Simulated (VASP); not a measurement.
Here is a VASP 6.6.1 calculation.

The input INCAR:

```
ALGO     = Normal         # electronic algorithm
EDIFF    = 1E-6           # SCF threshold, eV
ENCUT    = 520            # plane-wave cutoff, eV
GGA      = PE             # functional
ISIF     = 2              # what is computed and relaxed
ISMEAR   = 0              # smearing method
IVDW     = 12             # dispersion correction
LASPH    = True           # aspherical terms in the spheres
LCHARG   = False          # write CHGCAR
LREAL    = False          # projectors in reciprocal space
LWAVE    = False          # write WAVECAR
NBANDS   = 8              # bands
NELM     = 80             # most SCF steps
PREC     = Accurate       # precision mode
SIGMA    = 0.15           # smearing width, eV
```

KPOINTS

```
k-points
0
Gamma
  32 32 32
```

File POSCAR:

```
Si
1.0
   -1.7097181851      1.7097181851      1.1751005862
    1.7097181851     -1.7097181851      1.1751005862
    1.7097181851      1.7097181851     -1.1751005862
Si
1
Direct
    0.0000000000      0.0000000000      0.0000000000
```

Potentials or basis: VASP PAW PBE potentials, release 64 (Si).

Launch:

```console
$ cat potpaw_PBE.64/Si/POTCAR > POTCAR
$ mpirun -np 1 vasp_std > vasp.out
```

Problem. Predict the band gap on the k mesh.

Solution. Zero (band 2 reaches 19.25 eV, above the bottom of band 3 at 7.12 eV).

Problem. What does it give for the pressure?

Solution. 4.4 GPa.

Problem. What does it give for the dispersion energy per atom?

Solution. -0.454 eV.

Stress tensor (GPa, compression positive):
```
-2.64  0.00  0.00
 0.00 -2.64  0.00
 0.00  0.00 18.57
```

Caveat: pairwise dispersion overbinds metals, which lowers pressure and volume.

Timing: the PBE+D3(BJ) single point behind this took 4.3 min of wall time on one MPI rank of AMD EPYC 7R43 (Zen 3). The host was shared with other jobs.
